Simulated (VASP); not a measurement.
# Ta2O5 (Pmmm) in VASP: notebook

Ta2O5 is run at these levels: r2SCAN; tasks: single point.

Program: VASP 6.6.1. These are calculated values, not measurements. Logs are shortened: lines on timing, memory, paths and dates and some standing lists are left out, and cuts for length are marked.

## Step 1: The cell of the first run

It takes space group Pmmm (No. 47, orthorhombic). Conventional cell: a = 3.574 Å, b = 3.761 Å, c = 6.456 Å, α = 90.00°, β = 90.00°, γ = 90.00°. Ta (site symmetry mmm) has 6 O at 1.88 to 2.13 Å within 2.5 Å. Within 2.4 Å of Ta (site symmetry mmm) lie 6 O at 1.79 to 2.07 Å. O (site symmetry mmm) has 2 Ta at 1.88 Å within 2.5 Å. Within 2.9 Å of O (site symmetry mm2) lie 3 Ta at 2.07 to 2.13 Å and 9 O at 2.32 to 2.84 Å. O (site symmetry mmm) has 2 Ta at 1.88 Å and 4 O at 2.59 Å within 2.6 Å. O (site symmetry mmm) has 2 Ta at 1.79 Å within 2.4 Å.

## Step 2: Single point, r2SCAN (strain -0.025 along x and y, +0.000 along z)

Contents of POSCAR:

```
Ta2O5
1.0
    3.5740115503      0.0000000000      0.0000000000
    0.0000000000      3.7609130111      0.0000000000
    0.0000000000      0.0000000000      6.4561877307
Ta O
2 5
Direct
    0.5000000000      0.0000000000      0.5000000000
    0.0000000000      0.0000000000      0.0000000000
    0.5000000000      0.5000000000      0.5000000000
    0.0000000000      0.0000000000      0.6796671575
    0.0000000000      0.5000000000      0.0000000000
    0.5000000000      0.0000000000      0.0000000000
    0.0000000000      0.0000000000      0.3203328425
```

Contents of INCAR.step1:

```
ALGO = Normal
EDIFF = 1E-4
ENCUT = 520
GGA = PE
ISMEAR = 0
LASPH = T
LCHARG = F
LREAL = F
LWAVE = T
NBANDS = 35
NELM = 80
PREC = Accurate
SIGMA = 0.05
```

Contents of INCAR.step2:

```
ALGO = Normal
EDIFF = 1E-7
ENCUT = 520
ISIF = 2
ISMEAR = 0
ISTART = 1
LASPH = T
LCHARG = F
LMIXTAU = T
LREAL = F
LWAVE = F
METAGGA = R2SCAN
NBANDS = 35
NELM = 80
PREC = Accurate
SIGMA = 0.05
```

Contents of KPOINTS:

```
k-points
0
Gamma
  8 8 4
```

Potentials or basis: VASP PAW PBE potentials, release 64 (Ta_pv, O).

On the command line:

```
$ cat potpaw_PBE.64/Ta_pv/POTCAR potpaw_PBE.64/O/POTCAR > POTCAR
$ cp INCAR.step1 INCAR
$ mpirun -np 1 vasp_std > vasp.out
$ cp INCAR.step2 INCAR
$ mpirun -np 1 vasp_std > vasp.out
```

OUTCAR:

```text
EDIFF = 1E-7
   ENCUT = 520
   ISIF = 2
   ISMEAR = 0
   ISTART = 1
   LASPH = T
   LREAL = F
   METAGGA = R2SCAN
   NELM = 80
   PREC = Accurate

 ion  position               nearest neighbor table
   1  0.500  0.000  0.500-   3 1.88   3 1.88   7 2.13   4 2.13   4 2.13   7 2.13
   2  0.000  0.000  0.000-   6 1.79   6 1.79   5 1.88   5 1.88   4 2.07   7 2.07
   3  0.500  0.500  0.500-   1 1.88   1 1.88
   4  0.000  0.000  0.680-   2 2.07   1 2.13   1 2.13
   5  0.000  0.500  0.000-   2 1.88   2 1.88
   6  0.500  0.000  0.000-   2 1.79   2 1.79
   7  0.000  0.000  0.320-   2 2.07   1 2.13   1 2.13

  LATTYP: Found a simple orthorhombic cell.
 ALAT       =     3.5740115503
 B/A-ratio  =     1.0522945878
 C/A-ratio  =     1.8064260957

  Lattice vectors:

 A1 = (   3.5740115503,   0.0000000000,   0.0000000000)
 A2 = (   0.0000000000,   3.7609130111,   0.0000000000)
 A3 = (   0.0000000000,   0.0000000000,   6.4561877307)

Analysis of symmetry for initial positions (statically):
=====================================================================
 Subroutine PRICEL returns:
 Original cell was already a primitive cell.

 Routine SETGRP: Setting up the symmetry group for a
 simple orthorhombic supercell.

 Subroutine GETGRP returns: Found  8 space group operations
 (whereof  8 operations were pure point group operations)
 out of a pool of  8 trial point group operations.

The static configuration has the point symmetry D_2h.

Analysis of symmetry for dynamics (positions and initial velocities):
=====================================================================
 Subroutine PRICEL returns:
 Original cell was already a primitive cell.

 Routine SETGRP: Setting up the symmetry group for a
 simple orthorhombic supercell.

 Subroutine GETGRP returns: Found  8 space group operations
 (whereof  8 operations were pure point group operations)
 out of a pool of  8 trial point group operations.

The dynamic configuration has the point symmetry D_2h.

 Subroutine INISYM returns: Found  8 space group operations
 (whereof  8 operations are pure point group operations),
 and found     1 'primitive' translations

----------------------------------------------------------------------------------------

                                     Primitive cell

  volume of cell :      86.7811

  direct lattice vectors                    reciprocal lattice vectors
     3.574011550  0.000000000  0.000000000     0.279797641  0.000000000  0.000000000
     0.000000000  3.760913011  0.000000000     0.000000000  0.265892882  0.000000000
     0.000000000  0.000000000  6.456187731     0.000000000  0.000000000  0.154890168

  length of vectors
     3.574011550  3.760913011  6.456187731     0.279797641  0.265892882  0.154890168

  position of ions in fractional coordinates (direct lattice)
     0.500000000  0.000000000  0.500000000
     0.000000000  0.000000000  0.000000000
     0.500000000  0.500000000  0.500000000
     0.000000000  0.000000000  0.679667157
     0.000000000  0.500000000  0.000000000
     0.500000000  0.000000000  0.000000000
     0.000000000  0.000000000  0.320332843

  ion indices of the primitive-cell ions
   primitive index   ion index
                 1           1
                 2           2
                 3           3
                 4           4
                 5           5
                 6           6
                 7           7

----------------------------------------------------------------------------------------

 KPOINTS: k-points

Automatic generation of k-mesh.
 Grid dimensions read from file:
 generate k-points for:    8    8    4

 Generating k-lattice:

  Cartesian coordinates                     Fractional coordinates (reciprocal lattice)
     0.034974705  0.000000000  0.000000000     0.125000000  0.000000000  0.000000000
     0.000000000  0.033236610  0.000000000     0.000000000  0.125000000  0.000000000
     0.000000000  0.000000000  0.038722542     0.000000000  0.000000000  0.250000000

  Length of vectors
     0.034974705  0.033236610  0.038722542

[... 43 lines left out ...]
  volume of cell :       86.78
 maximum number of plane-waves:      2362
 NGX is ok and might be reduce to    28
   NGX = 13   NGY = 13   NGZ = 25

 number of electron      51.9999983 magnetization

 Free energy of the ion-electron system (eV)
  ---------------------------------------------------
  ext. energy  EPLUGINS =         0.00000000
  ---------------------------------------------------
  free energy    TOTEN  =      -145.89347060 eV

  energy without entropy =     -145.89347060  energy(sigma->0) =     -145.89347060

 E-fermi :   2.6785     XC(G=0): -11.3785

 val. band max:        2.4562358503   @ k =   0.5000   0.5000   0.5000
 cond. band min:       3.2613661150   @ k =   0.5000   0.0000   0.0000
 fundamental gap:      0.8051302647
 Fermi energy:         2.6784852639

 k-point     1 :       0.0000    0.0000    0.0000
  band No.  band energies     occupation
      1     -35.2451      2.00000
      2     -35.0321      2.00000
      3     -34.8235      2.00000
      4     -33.0369      2.00000
      5     -32.7804      2.00000
      6     -32.6219      2.00000
[... 27 lines left out ...]
     34       9.6743      0.00000
     35       9.9034      0.00000

 k-point     2 :       0.1250    0.0000    0.0000
  band No.  band energies     occupation
      1     -35.2407      2.00000
      2     -35.0311      2.00000
      3     -34.8471      2.00000
      4     -33.0966      2.00000
      5     -32.7783      2.00000
      6     -32.6195      2.00000
[... 27 lines left out ...]
     34       9.3151      0.00000
     35       9.7301      0.00000

 k-point     3 :       0.2500    0.0000    0.0000
  band No.  band energies     occupation
      1     -35.2301      2.00000
      2     -35.0286      2.00000
      3     -34.9033      2.00000
      4     -33.2361      2.00000
      5     -32.7731      2.00000
      6     -32.6136      2.00000
[... 27 lines left out ...]
     34       8.6126      0.00000
     35       9.9216      0.00000
[... 723 lines left out ...]
 k-point    23 :       0.2500    0.5000    0.0000
  band No.  band energies     occupation
      1     -35.2228      2.00000
      2     -35.2152      2.00000
      3     -34.8959      2.00000
      4     -33.2279      2.00000
      5     -32.8189      2.00000
      6     -32.7649      2.00000
[... 27 lines left out ...]
     34       9.9188      0.00000
     35      11.7320      0.00000

 k-point    24 :       0.3750    0.5000    0.0000
  band No.  band energies     occupation
      1     -35.2123      2.00000
      2     -35.2123      2.00000
      3     -34.9510      2.00000
      4     -33.3612      2.00000
      5     -32.8125      2.00000
      6     -32.7598      2.00000
[... 27 lines left out ...]
     34      10.9043      0.00000
     35      11.8468      0.00000

 [... further k-points ...]
[... 5 lines left out ...]
  --------------------------------------------------------------------------------------
  -------------------------------------------------------------------------------------
  Total       12.9040352     14.8294625      2.7484127     -0.0000000      0.0000000      0.0000000
  in kB      238.2378338    273.7855998     50.7419489     -0.0000000      0.0000000      0.0000000
  external PRESSURE =     187.5884608 kB  Pullay stress =       0.0000000 kB

 VOLUME and BASIS-vectors are now :
 -----------------------------------------------------------------------------
  energy-cutoff  :      520.00
  volume of cell :       86.78
      direct lattice vectors                 reciprocal lattice vectors
     3.574011550  0.000000000  0.000000000     0.279797641  0.000000000  0.000000000
     0.000000000  3.760913011  0.000000000     0.000000000  0.265892882  0.000000000
     0.000000000  0.000000000  6.456187731     0.000000000  0.000000000  0.154890168

 POSITION                                       TOTAL-FORCE (eV/Angst)
 -----------------------------------------------------------------------------------
      1.78701      0.00000      3.22809         0.000000      0.000000     -0.000000
      0.00000      0.00000      0.00000         0.000000      0.000000     -0.000000
      1.78701      1.88046      3.22809         0.000000      0.000000     -0.000000
      0.00000      0.00000      4.38806         0.000000      0.000000      0.106109
      0.00000      1.88046      0.00000         0.000000      0.000000     -0.000000
      1.78701      0.00000      0.00000         0.000000      0.000000     -0.000000
      0.00000      0.00000      2.06813         0.000000      0.000000     -0.106109
 -----------------------------------------------------------------------------------
    total drift:                                0.000000      0.000000      0.000000

  FREE ENERGIE OF THE ION-ELECTRON SYSTEM (eV)
  ---------------------------------------------------
  free  energy   TOTEN  =      -145.8934706046 eV

  energy  without entropy=     -145.8934706046  energy(sigma->0) =     -145.89347060
```

It took 5 min on 1 thread of Intel Xeon 6975P-C (Granite Rapids), shared host; peak memory 0.32 GiB.

Results:

```yaml
Free_energy: -145.8935 eV
Pressure: 18.8 GPa
Largest_force: 0.106 eV/Å
Band_gap_on_the_k_mesh: 0.81 eV (least direct gap 1.20 eV)
```

Forces in eV/Å, atoms in the order of the input:
```
Ta   0.000  0.000  0.000
Ta   0.000  0.000  0.000
O    0.000  0.000  0.000
O    0.000  0.000  0.106
O    0.000  0.000  0.000
O    0.000  0.000  0.000
O    0.000  0.000 -0.106
```

Stress tensor (GPa, compression positive):
```
23.82  0.00  0.00
 0.00 27.38  0.00
 0.00  0.00  5.07
```

Levels at points of the mesh, in eV from the valence-band top:
| k point | band 24 | band 25 | band 26 | band 27 | band 28 | band 29 |
| --- | --- | --- | --- | --- | --- | --- |
| (0.00, 0.00, 0.00) | -1.22 | -0.81 | -0.74 | 1.00 | 1.47 | 1.83 |
| (0.50, 0.00, 0.00) | -1.94 | -1.49 | -1.17 | 0.81 | 1.09 | 2.98 |
| (0.00, 0.50, 0.00) | -1.60 | -1.36 | -1.02 | 1.32 | 2.77 | 4.87 |
| (0.50, 0.50, 0.00) | -1.71 | -1.25 | 0.00 | 1.20 | 4.38 | 4.44 |
| (0.00, 0.00, 0.50) | -1.62 | -0.83 | -0.75 | 1.48 | 1.62 | 2.10 |
| (0.50, 0.00, 0.50) | -1.87 | -1.53 | -1.05 | 0.85 | 1.39 | 2.09 |
| (0.00, 0.50, 0.50) | -1.80 | -1.77 | -1.40 | 1.90 | 3.41 | 4.87 |
| (0.50, 0.50, 0.50) | -2.58 | -1.05 | 0.00 | 1.50 | 4.13 | 4.48 |

Caveat: the cell differs from its parent crystal (strain -0.025 along x and y, +0.000 along z); the stress differs along the axes, from 5 to 27 GPa; the PAW data sets were made with another functional, which shifts forces and pressure a little; spin-orbit coupling is left out, which moves the levels of the heavy elements. A k mesh can miss the band edges.

## Step 3: Single point, r2SCAN (strain -0.025 along x and y, -0.050 along z)

POSCAR, as its differences from that of step 2:

```diff
@@ -4,3 +4,3 @@
     0.0000000000      3.7609130111      0.0000000000
-    0.0000000000      0.0000000000      6.4561877307
+    0.0000000000      0.0000000000      6.1333783442
 Ta O
```

Contents of INCAR.step1:

```
SYSTEM = Ta2O5
ALGO = Normal
EDIFF = 1E-4
ENCUT = 520
GGA = PE
ISMEAR = 0
LASPH = .TRUE.
LCHARG = .FALSE.
LREAL = .FALSE.
LWAVE = .TRUE.
NBANDS = 35
NELM = 60
PREC = Accurate
SIGMA = 0.05
```

Contents of INCAR.step2:

```
SYSTEM = Ta2O5
ALGO = Normal
EDIFF = 1E-6
ENCUT = 520
ISIF = 2
ISMEAR = 0
ISTART = 1
LASPH = .TRUE.
LCHARG = .FALSE.
LMIXTAU = .TRUE.
LREAL = .FALSE.
LWAVE = .FALSE.
METAGGA = R2SCAN
NBANDS = 35
NELM = 60
PREC = Accurate
SIGMA = 0.05
```

Contents of KPOINTS:

```
k-points
0
G
  8 8 4
  0 0 0
```

Potentials or basis: VASP PAW PBE potentials, release 64 (Ta_pv, O).

On the command line:

```
$ cat potpaw_PBE.64/Ta_pv/POTCAR potpaw_PBE.64/O/POTCAR > POTCAR
$ cp INCAR.step1 INCAR
$ mpirun -np 1 vasp_std > vasp.out
$ cp INCAR.step2 INCAR
$ mpirun -np 1 vasp_std > vasp.out
```

It took 31 min on 1 thread of Intel Xeon 8259CL, shared host; peak memory 0.28 GiB.

It converged, with:

| Item | Value |
| --- | --- |
| Free energy | -145.4692 eV |
| Pressure | 30.6 GPa |
| Largest force | 0.558 eV/Å |
| Band gap on the k mesh | 0.69 eV (least direct gap 0.98 eV) |

Forces on the atoms (eV/Å):
```
Ta   0.000  0.000  0.000
Ta   0.000  0.000  0.000
O    0.000  0.000  0.000
O    0.000  0.000 -0.558
O    0.000  0.000  0.000
O    0.000  0.000  0.000
O    0.000  0.000  0.558
```

Stress tensor (GPa, compression positive):
```
33.76  0.00  0.00
 0.00 30.84  0.00
 0.00  0.00 27.31
```

Levels at points of the mesh, in eV from the valence-band top:
| k point | band 22 | band 23 | band 24 | band 25 | band 26 | band 27 | band 28 | band 29 | band 30 | band 31 |
| --- | --- | --- | --- | --- | --- | --- | --- | --- | --- | --- |
| (0.00, 0.00, 0.00) | -1.82 | -1.74 | -1.04 | -0.74 | -0.73 | 0.96 | 1.37 | 1.75 | 2.83 | 3.05 |
| (0.50, 0.00, 0.00) | -2.62 | -2.29 | -1.90 | -1.40 | -1.05 | 0.69 | 0.89 | 3.11 | 4.31 | 4.36 |
| (0.00, 0.50, 0.00) | -2.91 | -2.87 | -1.42 | -1.37 | -0.94 | 1.30 | 2.91 | 4.79 | 4.84 | 6.58 |
| (0.50, 0.50, 0.00) | -2.44 | -2.39 | -1.87 | -1.05 | 0.00 | 0.98 | 4.35 | 4.36 | 5.39 | 7.17 |
| (0.00, 0.00, 0.50) | -2.52 | -1.91 | -1.57 | -0.75 | -0.74 | 1.39 | 1.88 | 2.05 | 3.02 | 3.68 |
| (0.50, 0.00, 0.50) | -2.87 | -2.56 | -1.79 | -1.44 | -0.93 | 0.77 | 1.41 | 2.09 | 4.07 | 4.99 |
| (0.00, 0.50, 0.50) | -2.94 | -2.92 | -1.95 | -1.65 | -1.46 | 2.16 | 3.74 | 4.79 | 4.86 | 6.56 |
| (0.50, 0.50, 0.50) | -3.89 | -3.66 | -2.81 | -1.04 | 0.00 | 1.52 | 4.17 | 4.40 | 5.30 | 6.95 |

Caveat: the cell differs from its parent crystal (strain -0.025 along x and y, -0.050 along z); the stress differs along the axes, from 27 to 34 GPa; the PAW data sets were made with another functional, which shifts forces and pressure a little; spin-orbit coupling is left out, which moves the levels of the heavy elements. A k mesh can miss the band edges.

## Step 4: Single point, r2SCAN (strain -0.050 along x and y, +0.025 along z)

POSCAR, as its differences from that of step 3:

```diff
@@ -2,5 +2,5 @@
 1.0
-    3.5740115503      0.0000000000      0.0000000000
-    0.0000000000      3.7609130111      0.0000000000
-    0.0000000000      0.0000000000      6.1333783442
+    3.4823702285      0.0000000000      0.0000000000
+    0.0000000000      3.6644793442      0.0000000000
+    0.0000000000      0.0000000000      6.6175924240
 Ta O
```

Contents of INCAR.step1:

```
SYSTEM = Ta2O5
ALGO = Normal
EDIFF = 1E-4
ENCUT = 520
GGA = PE
ISMEAR = 0
LASPH = .True.
LCHARG = .False.
LREAL = .False.
LWAVE = .True.
NBANDS = 35
NELM = 80
PREC = Accurate
SIGMA = 0.05
```

Contents of INCAR.step2:

```
SYSTEM = Ta2O5
ALGO = Normal
EDIFF = 1E-6
ENCUT = 520
ISIF = 2
ISMEAR = 0
ISTART = 1
LASPH = .True.
LCHARG = .False.
LMIXTAU = .True.
LREAL = .False.
LWAVE = .False.
METAGGA = R2SCAN
NBANDS = 35
NELM = 80
PREC = Accurate
SIGMA = 0.05
```

Contents of KPOINTS:

```
k-points
0
Gamma
  8 8 4
  0 0 0
```

On the command line:

```
$ cat potpaw_PBE.64/Ta_pv/POTCAR potpaw_PBE.64/O/POTCAR > POTCAR
$ cp INCAR.step1 INCAR
$ mpirun -np 1 vasp_std > vasp.out
$ cp INCAR.step2 INCAR
$ mpirun -np 1 vasp_std > vasp.out
```

It took 31 min on 1 thread of Intel Xeon 8259CL, shared host; peak memory 0.29 GiB.

Results (log left out):

```
Free energy            : -144.8471 eV
Pressure               : 36.1 GPa
Largest force          : 0.446 eV/Å
Band gap on the k mesh : 1.11 eV (least direct gap 1.71 eV)
```

Forces in eV/Å, atoms in the order of the input:
```
Ta   0.000  0.000  0.000
Ta   0.000  0.000  0.000
O    0.000  0.000  0.000
O    0.000  0.000  0.446
O    0.000  0.000  0.000
O    0.000  0.000  0.000
O    0.000  0.000 -0.446
```

Stress tensor (GPa, compression positive):
```
48.06  0.00  0.00
 0.00 59.18  0.00
 0.00  0.00  1.21
```

Levels at points of the mesh, in eV from the valence-band top:
| k point | band 22 | band 23 | band 24 | band 25 | band 26 | band 27 | band 28 | band 29 | band 30 | band 31 |
| --- | --- | --- | --- | --- | --- | --- | --- | --- | --- | --- |
| (0.00, 0.00, 0.00) | -1.99 | -1.74 | -1.40 | -0.66 | -0.52 | 1.31 | 1.79 | 2.19 | 2.79 | 3.11 |
| (0.50, 0.00, 0.00) | -2.44 | -2.27 | -2.22 | -1.72 | -0.95 | 1.11 | 1.57 | 3.23 | 3.84 | 5.08 |
| (0.00, 0.50, 0.00) | -3.28 | -2.83 | -1.73 | -1.11 | -0.83 | 1.66 | 2.90 | 5.60 | 5.67 | 6.23 |
| (0.50, 0.50, 0.00) | -2.94 | -2.61 | -1.62 | -1.50 | 0.00 | 1.71 | 5.15 | 5.16 | 5.95 | 7.39 |
| (0.00, 0.00, 0.50) | -2.21 | -1.84 | -1.81 | -0.68 | -0.52 | 1.79 | 1.80 | 2.51 | 3.10 | 3.36 |
| (0.50, 0.00, 0.50) | -2.69 | -2.16 | -2.16 | -1.76 | -0.87 | 1.14 | 1.77 | 2.32 | 4.54 | 4.70 |
| (0.00, 0.50, 0.50) | -3.16 | -3.03 | -2.06 | -1.71 | -0.85 | 2.12 | 3.45 | 5.60 | 5.67 | 7.03 |
| (0.50, 0.50, 0.50) | -4.00 | -3.63 | -2.57 | -1.08 | 0.00 | 1.91 | 4.85 | 5.19 | 5.91 | 7.52 |

Caveat: the cell differs from its parent crystal (strain -0.050 along x and y, +0.025 along z); the stress differs along the axes, from 1 to 59 GPa; the PAW data sets were made with another functional, which shifts forces and pressure a little; spin-orbit coupling is left out, which moves the levels of the heavy elements. A k mesh can miss the band edges.

## Step 5: The runs side by side

```tsv
cell	gap on the mesh (eV)	pressure (GPa)	largest force (eV/Å)
a = 3.574, b = 3.761, c = 6.456 Å, 7 atoms	0.81	18.8	0.11
a = 3.574, b = 3.761, c = 6.133 Å, 7 atoms	0.69	30.6	0.56
a = 3.482, b = 3.664, c = 6.618 Å, 7 atoms	1.11	36.1	0.45
```

Alike in all rows: task single point; level r2SCAN; potentials or basis VASP PAW PBE potentials, release 64 (Ta_pv, O); no spin polarisation; k mesh 8 × 8 × 4; cutoff (eV) 520; smearing gaussian 0.05 eV.

Caveats: the PAW data sets were made with another functional, which shifts forces and pressure a little; spin-orbit coupling is left out, which moves the levels of the heavy elements; the stress differs along the axes, from 5 to 27 GPa (at least some runs); the stress differs along the axes, from 27 to 34 GPa (at least some runs); the stress differs along the axes, from 1 to 59 GPa (at least some runs).

Absolute energies hang on the potentials; compare differences alone.
